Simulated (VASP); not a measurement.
# Sc3Hg (Pm-3m) in VASP: notebook

Runs on Sc3Hg. Level: r2SCAN+D4. Tasks: single point.

Everything below comes from runs of VASP 6.6.1. Logs are shortened: lines on timing, memory, paths and dates and some standing lists are left out, and cuts for length are marked.

### Step 1. Starting point

Symmetry: Pm-3m, No. 221, cubic system. Conventional cell: a = 4.389 Å, b = 4.389 Å, c = 4.389 Å, α = 90.00°, β = 90.00°, γ = 90.00°. Around Sc (site symmetry 4/mmm) lie 8 Sc at 3.10 Å and 4 Hg at 3.10 Å. Hg (site symmetry m-3m) is surrounded by 12 Sc at 3.10 Å.

The cell comes from a database or a generator and needn't be the stable form of this composition.

### Step 2. Single point, r2SCAN+D4

The input, POSCAR:

```
Sc3Hg
1.0
    4.3889643276      0.0000000000      0.0000000000
    0.0000000000      4.3889643276      0.0000000000
    0.0000000000      0.0000000000      4.3889643276
Sc Hg
3 1
Direct
    0.0000000000      0.5000000000      0.5000000000
    0.5000000000      0.0000000000      0.5000000000
    0.5000000000      0.5000000000      0.0000000000
    0.0000000000      0.0000000000      0.0000000000
```

The input, INCAR.step1:

```
SYSTEM = Sc3Hg
PREC = Accurate
ENCUT = 520
ISMEAR = -1
SIGMA = 0.05
LREAL = .FALSE.
LASPH = .TRUE.
NELM = 80
NBANDS = 30
GGA = PE
ALGO = Normal
EDIFF = 1E-4
LWAVE = .TRUE.
LCHARG = .FALSE.
```

The input, INCAR.step2:

```
SYSTEM = Sc3Hg
PREC = Accurate
ENCUT = 520
EDIFF = 1E-7
ISMEAR = -1
SIGMA = 0.05
LREAL = .FALSE.
LASPH = .TRUE.
NELM = 80
ALGO = Normal
ISIF = 2
LWAVE = .FALSE.
LCHARG = .TRUE.
METAGGA = R2SCAN
LMIXTAU = .TRUE.
IVDW = 13
VDW_S6 = 1.0
VDW_S8 = 0.6018749
VDW_A1 = 0.51559235
VDW_A2 = 5.77342911
LELF = .TRUE.
LVHAR = .TRUE.
NBANDS = 30
ISTART = 1
```

The input, KPOINTS:

```
Automatic mesh
0
G
  5 5 5
  0 0 0
```

Potentials or basis: VASP PAW PBE potentials, release 64 (Sc_sv, Hg).

Run with:

```
$ cat potpaw_PBE.64/Sc_sv/POTCAR potpaw_PBE.64/Hg/POTCAR > POTCAR
$ cp INCAR.step1 INCAR
$ mpirun -np 1 vasp_std > vasp.out
$ cp INCAR.step2 INCAR
$ mpirun -np 1 vasp_std > vasp.out
```

OUTCAR:

```text
SYSTEM = Sc3Hg
   PREC = Accurate
   ENCUT = 520
   EDIFF = 1E-7
   ISMEAR = -1
   LREAL = .FALSE.
   LASPH = .TRUE.
   NELM = 80
   ISIF = 2
   METAGGA = R2SCAN
   IVDW = 13
   ISTART = 1

 ion  position               nearest neighbor table
   1  0.000  0.500  0.500-   2 3.10   3 3.10   4 3.10   3 3.10   4 3.10   2 3.10   4 3.10   4 3.10
                             2 3.10   3 3.10   3 3.10   2 3.10
   2  0.500  0.000  0.500-   1 3.10   3 3.10   4 3.10   3 3.10   4 3.10   1 3.10   3 3.10   3 3.10
                             1 3.10   4 3.10   4 3.10   1 3.10
   3  0.500  0.500  0.000-   1 3.10   2 3.10   4 3.10   1 3.10   2 3.10   2 3.10   4 3.10   2 3.10
                             1 3.10   4 3.10   1 3.10   4 3.10
   4  0.000  0.000  0.000-   1 3.10   2 3.10   3 3.10   1 3.10   2 3.10   1 3.10   3 3.10   1 3.10
                             2 3.10   3 3.10   2 3.10   3 3.10

  LATTYP: Found a simple cubic cell.
 ALAT       =     4.3889643276

  Lattice vectors:

 A1 = (   4.3889643276,   0.0000000000,   0.0000000000)
 A2 = (   0.0000000000,   4.3889643276,   0.0000000000)
 A3 = (   0.0000000000,   0.0000000000,   4.3889643276)

Analysis of symmetry for initial positions (statically):
=====================================================================
 Subroutine PRICEL returns:
 Original cell was already a primitive cell.

 Routine SETGRP: Setting up the symmetry group for a
 simple cubic supercell.

 Subroutine GETGRP returns: Found 48 space group operations
 (whereof 48 operations were pure point group operations)
 out of a pool of 48 trial point group operations.

The static configuration has the point symmetry O_h .

Analysis of symmetry for dynamics (positions and initial velocities):
=====================================================================
 Subroutine PRICEL returns:
 Original cell was already a primitive cell.

 Routine SETGRP: Setting up the symmetry group for a
 simple cubic supercell.

 Subroutine GETGRP returns: Found 48 space group operations
 (whereof 48 operations were pure point group operations)
 out of a pool of 48 trial point group operations.

The dynamic configuration has the point symmetry O_h .

 Subroutine INISYM returns: Found 48 space group operations
 (whereof 48 operations are pure point group operations),
 and found     1 'primitive' translations

----------------------------------------------------------------------------------------

                                     Primitive cell

  volume of cell :      84.5447

  direct lattice vectors                    reciprocal lattice vectors
     4.388964328  0.000000000  0.000000000     0.227844185  0.000000000  0.000000000
     0.000000000  4.388964328  0.000000000     0.000000000  0.227844185  0.000000000
     0.000000000  0.000000000  4.388964328     0.000000000  0.000000000  0.227844185

  length of vectors
     4.388964328  4.388964328  4.388964328     0.227844185  0.227844185  0.227844185

  position of ions in fractional coordinates (direct lattice)
     0.000000000  0.500000000  0.500000000
     0.500000000  0.000000000  0.500000000
     0.500000000  0.500000000  0.000000000
     0.000000000  0.000000000  0.000000000

  ion indices of the primitive-cell ions
   primitive index   ion index
                 1           1
                 2           2
                 3           3
                 4           4

----------------------------------------------------------------------------------------

 KPOINTS: Automatic mesh

Automatic generation of k-mesh.
 Grid dimensions read from file:
 generate k-points for:    5    5    5

 Generating k-lattice:

  Cartesian coordinates                     Fractional coordinates (reciprocal lattice)
     0.045568837  0.000000000  0.000000000     0.200000000  0.000000000  0.000000000
     0.000000000  0.045568837  0.000000000     0.000000000  0.200000000  0.000000000
     0.000000000  0.000000000  0.045568837     0.000000000  0.000000000  0.200000000

  Length of vectors
     0.045568837  0.045568837  0.045568837

  Shift w.r.t. Gamma in fractional coordinates (k-lattice)
     0.000000000  0.000000000  0.000000000

 Subroutine IBZKPT returns following result:
 ===========================================

 Found     10 irreducible k-points:

 Following reciprocal coordinates:
            Coordinates               Weight
  0.000000  0.000000  0.000000      1.000000
  0.200000  0.000000  0.000000      6.000000
  0.400000  0.000000  0.000000      6.000000
  0.200000  0.200000  0.000000     12.000000
  0.400000  0.200000  0.000000     24.000000
  0.400000  0.400000  0.000000     12.000000
  0.200000  0.200000  0.200000      8.000000
  0.400000  0.200000  0.200000     24.000000
  0.400000  0.400000  0.200000     24.000000
  0.400000  0.400000  0.400000      8.000000
   k-points           NKPTS =     10   k-points in BZ     NKDIM =     10   number of bands    NBANDS=     30
   number of dos      NEDOS =    301   number of ions     NIONS =      4
   total plane-waves  NPLWV =  46656
   dimension x,y,z NGX =    36 NGY =   36 NGZ =   36
   dimension x,y,z NGXF=    72 NGYF=   72 NGZF=   72
   ions per type =               3   1
   NGX,Y,Z   is equivalent  to a cutoff of  13.64, 13.64, 13.64 a.u.
   NGXF,Y,Z  is equivalent  to a cutoff of  27.27, 27.27, 27.27 a.u.
 SYSTEM =  Sc3Hg
   PREC   = accura    normal or accurate (medium, high low for compatibility)
   ISTART =      1    job   : 0-new  1-cont  2-samecut
   ICHARG =      0    charge: 1-file 2-atom 10-const
   ISPIN  =      1    spin polarized calculation?
   LNONCOLLINEAR =      F non collinear calculations
   LSORBIT =      F    spin-orbit coupling
   LASPH  =      T    aspherical Exc in radial PAW
   ENCUT  =  520.0 eV  38.22 Ry    6.18 a.u.   8.16  8.16  8.16*2*pi/ulx,y,z
   NELM   =     80;   NELMIN=  2; NELMDL=  0     # of ELM steps
   EDIFF  = 0.1E-06   stopping-criterion for ELM
   LREAL  =      F    real-space projection
   EDIFFG = 0.1E-05   stopping-criterion for IOM
   NSW    =      0    number of steps for IOM
   IBRION =     -1    ionic relax: 0-MD 1-quasi-New 2-CG
   NFREE  =      0    steps in history (QN), initial steepest desc. (CG)
   ISIF   =      2    stress and relaxation
   ISYM   =      2    0-nonsym 1-usesym 2-fastsym
   POTIM  = 0.5000    time-step for ionic-motion
   TEBEG  =    0.0;   TEEND  =   0.0 temperature during run
   PSTRESS=    0.0 pullay stress
   NELECT =      45.0000    total number of electrons
   NUPDOWN=      -1.0000    fix difference up-down
   EMIN   =  10.00;   EMAX   =-10.00  energy-range for DOS
   EFERMI =   0.00;   METHOD = LEGACY
   ISMEAR =    -1;   SIGMA  =   0.05  broadening in eV -4-tet -1-fermi 0-gaus
   EFERMI_NEDOS =   21; number of points for ismear=-14 and -15
   IALGO  =     38    algorithm
   IMIX   =      4    mixing-type and parameters
     AMIX     =   0.40;   BMIX     =  1.00
     AMIX_MAG =   1.60;   BMIX_MAG =  1.00
  volume/ion in A,a.u.               =      21.14       142.63
  Fermi-wavevector in a.u.,A,eV,Ry     =   1.326733  2.507162 23.949263  1.760221
  Thomas-Fermi vector in A             =   2.456098
   LORBIT       =      0    0 simple, 1 ext, 2 COOP (PROOUT), +10 PAW based schemes
   METAGGA = R2SCAN    functional components
   LHFCALC =     F    Hartree Fock is set to
   AEXX    =    0.0000 exact exchange contribution
   IVDW    =    13    specifies the selected vdW correction
   LEPSILON=     F    determine dielectric tensor
   LRPA    =     F    only Hartree local field effects (RPA)
 non-spin polarized calculation
  energy-cutoff  :      520.00
  volume of cell :       84.54
 maximum number of plane-waves:      2301
 NGX is ok and might be reduce to    36
   NGX = 17   NGY = 17   NGZ = 17

 number of electron      44.9999992 magnetization

 Free energy of the ion-electron system (eV)
  ---------------------------------------------------
  ext. energy  EPLUGINS =         0.00000000
  ---------------------------------------------------
  free energy    TOTEN  =       -84.45873544 eV

  energy without entropy =      -84.40815557  energy(sigma->0) =      -84.43344551

 E-fermi :   4.7340     XC(G=0): -11.5766

 val. band max:        4.7322415283   @ k =   0.0000   0.0000   0.0000
 cond. band min:       4.7871816011   @ k =   0.4000   0.2000   0.0000
 fundamental gap:      0.0549400728
 Fermi energy:         4.7339547309

 k-point     1 :       0.0000    0.0000    0.0000
  band No.  band energies     occupation
      1     -47.0347      2.00000
      2     -46.9218      2.00000
      3     -46.9218      2.00000
      4     -24.8854      2.00000
      5     -24.8854      2.00000
      6     -24.8854      2.00000
[... 22 lines left out ...]
     29       7.5412      0.00000
     30       7.5412      0.00000

 k-point     2 :       0.2000    0.0000    0.0000
  band No.  band energies     occupation
      1     -47.0252      2.00000
      2     -46.9312      2.00000
      3     -46.9217      2.00000
      4     -24.8621      2.00000
      5     -24.8621      2.00000
      6     -24.8498      2.00000
[... 22 lines left out ...]
     29       7.8173      0.00000
     30       7.8287      0.00000

 k-point     3 :       0.4000    0.0000    0.0000
  band No.  band energies     occupation
      1     -47.0030      2.00000
      2     -46.9531      2.00000
      3     -46.9215      2.00000
      4     -24.8137      2.00000
      5     -24.8137      2.00000
      6     -24.7534      2.00000
[... 22 lines left out ...]
     29       7.1378      0.00000
     30       7.3897      0.00000

 k-point     4 :       0.2000    0.2000    0.0000
  band No.  band energies     occupation
      1     -47.0164      2.00000
      2     -46.9346      2.00000
      3     -46.9268      2.00000
      4     -24.8786      2.00000
      5     -24.8380      2.00000
      6     -24.7881      2.00000
[... 154 lines left out ...]
     29       7.3142      0.00000
     30       7.4388      0.00000

 k-point     9 :       0.4000    0.4000    0.2000
  band No.  band energies     occupation
      1     -46.9740      2.00000
      2     -46.9552      2.00000
      3     -46.9472      2.00000
      4     -24.9340      2.00000
      5     -24.8319      2.00000
      6     -24.7643      2.00000
[... 22 lines left out ...]
     29       7.3624      0.00000
     30       7.4316      0.00000

 k-point    10 :       0.4000    0.4000    0.4000
  band No.  band energies     occupation
      1     -46.9658      2.00000
      2     -46.9550      2.00000
      3     -46.9550      2.00000
      4     -25.0095      2.00000
      5     -24.8329      2.00000
      6     -24.8284      2.00000
[... 22 lines left out ...]
     29       7.4975      0.00000
     30       7.4975      0.00000

------------------------ aborting loop because EDIFF is reached ----------------------------------------

  DFT-D4 for vdW energy calculation

  Edisp (eV):   -0.47617

  FORCE on cell =-STRESS in cart. coord.  units (eV):
  Direction    XX          YY          ZZ          XY          YZ          ZX
  --------------------------------------------------------------------------------------
  -------------------------------------------------------------------------------------
  Total       1.60422     1.60422     1.60422     0.00000     0.00000     0.00000
  in kB      30.40111    30.40111    30.40111     0.00000     0.00000     0.00000
  external pressure =       30.40 kB  Pullay stress =        0.00 kB

 VOLUME and BASIS-vectors are now :
 -----------------------------------------------------------------------------
  energy-cutoff  :      520.00
  volume of cell :       84.54
      direct lattice vectors                 reciprocal lattice vectors
     4.388964328  0.000000000  0.000000000     0.227844185  0.000000000  0.000000000
     0.000000000  4.388964328  0.000000000     0.000000000  0.227844185  0.000000000
     0.000000000  0.000000000  4.388964328     0.000000000  0.000000000  0.227844185

 POSITION                                       TOTAL-FORCE (eV/Angst)
 -----------------------------------------------------------------------------------
      0.00000      2.19448      2.19448         0.000000      0.000000      0.000000
      2.19448      0.00000      2.19448         0.000000      0.000000      0.000000
      2.19448      2.19448      0.00000         0.000000      0.000000      0.000000
      0.00000      0.00000      0.00000         0.000000      0.000000      0.000000
 -----------------------------------------------------------------------------------
    total drift:                                0.000000      0.000000      0.000000

  FREE ENERGIE OF THE ION-ELECTRON SYSTEM (eV)
  ---------------------------------------------------
  free  energy   TOTEN  =       -84.9349095962 eV

  energy  without entropy=      -84.8843297209  energy(sigma->0) =      -84.90961966
```

Run time: 75 s. Hardware: 1 thread of Intel Xeon Platinum 8488C (Sapphire Rapids), shared host; peak memory 0.22 GiB.

What came out:

| Quantity | Value |
| --- | --- |
| Free energy | -84.9349 eV |
| Pressure | 3.0 GPa |
| Band gap on the k mesh | none (metal or under the smearing width) |
| Dispersion energy per atom | -0.119 eV |

Caveat: the PAW data sets were made with another functional, which shifts forces and pressure a little; pairwise dispersion overbinds metals, which lowers pressure and volume. Spin-orbit coupling is left out, which matters for the levels of Hg.

### Step 3. Single point, r2SCAN+D4

This run uses another cell than the first one, of 21.80 Å³/atom, 1.032 times its volume.

The input, POSCAR:

```
Sc3Hg
1.0
    4.4346859965      0.0000000000      0.0000000000
    0.0000000000      4.4346859965      0.0000000000
    0.0000000000      0.0000000000      4.4346859965
Sc Hg
3 1
Direct
    0.0000000000      0.5000000000      0.5000000000
    0.5000000000      0.0000000000      0.5000000000
    0.5000000000      0.5000000000      0.0000000000
    0.0000000000      0.0000000000      0.0000000000
```

The input, INCAR.step1:

```
  PREC = Accurate
  ENCUT = 520
  ISMEAR = -1
  SIGMA = 0.05
  LREAL = False
  LASPH = True
  NELM = 80
  NBANDS = 30
  GGA = PE
  ALGO = Normal
  EDIFF = 1E-4
  LWAVE = True
  LCHARG = False
```

The input, INCAR.step2:

```
  PREC = Accurate
  ENCUT = 520
  EDIFF = 1E-7
  ISMEAR = -1
  SIGMA = 0.05
  LREAL = False
  LASPH = True
  NELM = 80
  ALGO = Normal
  ISIF = 2
  LWAVE = False
  LCHARG = True
  METAGGA = R2SCAN
  LMIXTAU = True
  IVDW = 13
  VDW_S6 = 1.0
  VDW_S8 = 0.6018749
  VDW_A1 = 0.51559235
  VDW_A2 = 5.77342911
  LELF = True
  LVHAR = True
  NBANDS = 30
  ISTART = 1
```

The input, KPOINTS:

```
regular mesh
0
Gamma
  5 5 5
```

Potentials or basis: VASP PAW PBE potentials, release 64 (Sc_sv, Hg).

Run with:

```
$ cat potpaw_PBE.64/Sc_sv/POTCAR potpaw_PBE.64/Hg/POTCAR > POTCAR
$ cp INCAR.step1 INCAR
$ mpirun -np 1 vasp_std > vasp.out
$ cp INCAR.step2 INCAR
$ mpirun -np 1 vasp_std > vasp.out
```

Run time: 77 s. Hardware: 1 thread of Intel Xeon Platinum 8488C (Sapphire Rapids), shared host; peak memory 0.22 GiB.

The run converged. Its results:

```yaml
Free_energy: -84.9660 eV
Pressure: 0.6 GPa
Band_gap_on_the_k_mesh: none (metal or under the smearing width)
Dispersion_energy_per_atom: -0.116 eV
```

Levels at points of the mesh, in eV from the Fermi level:
| k point | band 18 | band 19 | band 20 | band 21 | band 22 | band 23 | band 24 | band 25 | band 26 | band 27 |
| --- | --- | --- | --- | --- | --- | --- | --- | --- | --- | --- |
| (0.00, 0.00, 0.00) | -7.65 | -2.91 | -0.12 | -0.12 | -0.12 | -0.02 | -0.02 | 1.14 | 1.14 | 1.14 |

Caveat: the PAW data sets were made with another functional, which shifts forces and pressure a little; pairwise dispersion overbinds metals, which lowers pressure and volume. The run has no spin-orbit coupling, so splittings on Hg are missing.

(Part 1 of 2 ends here.)
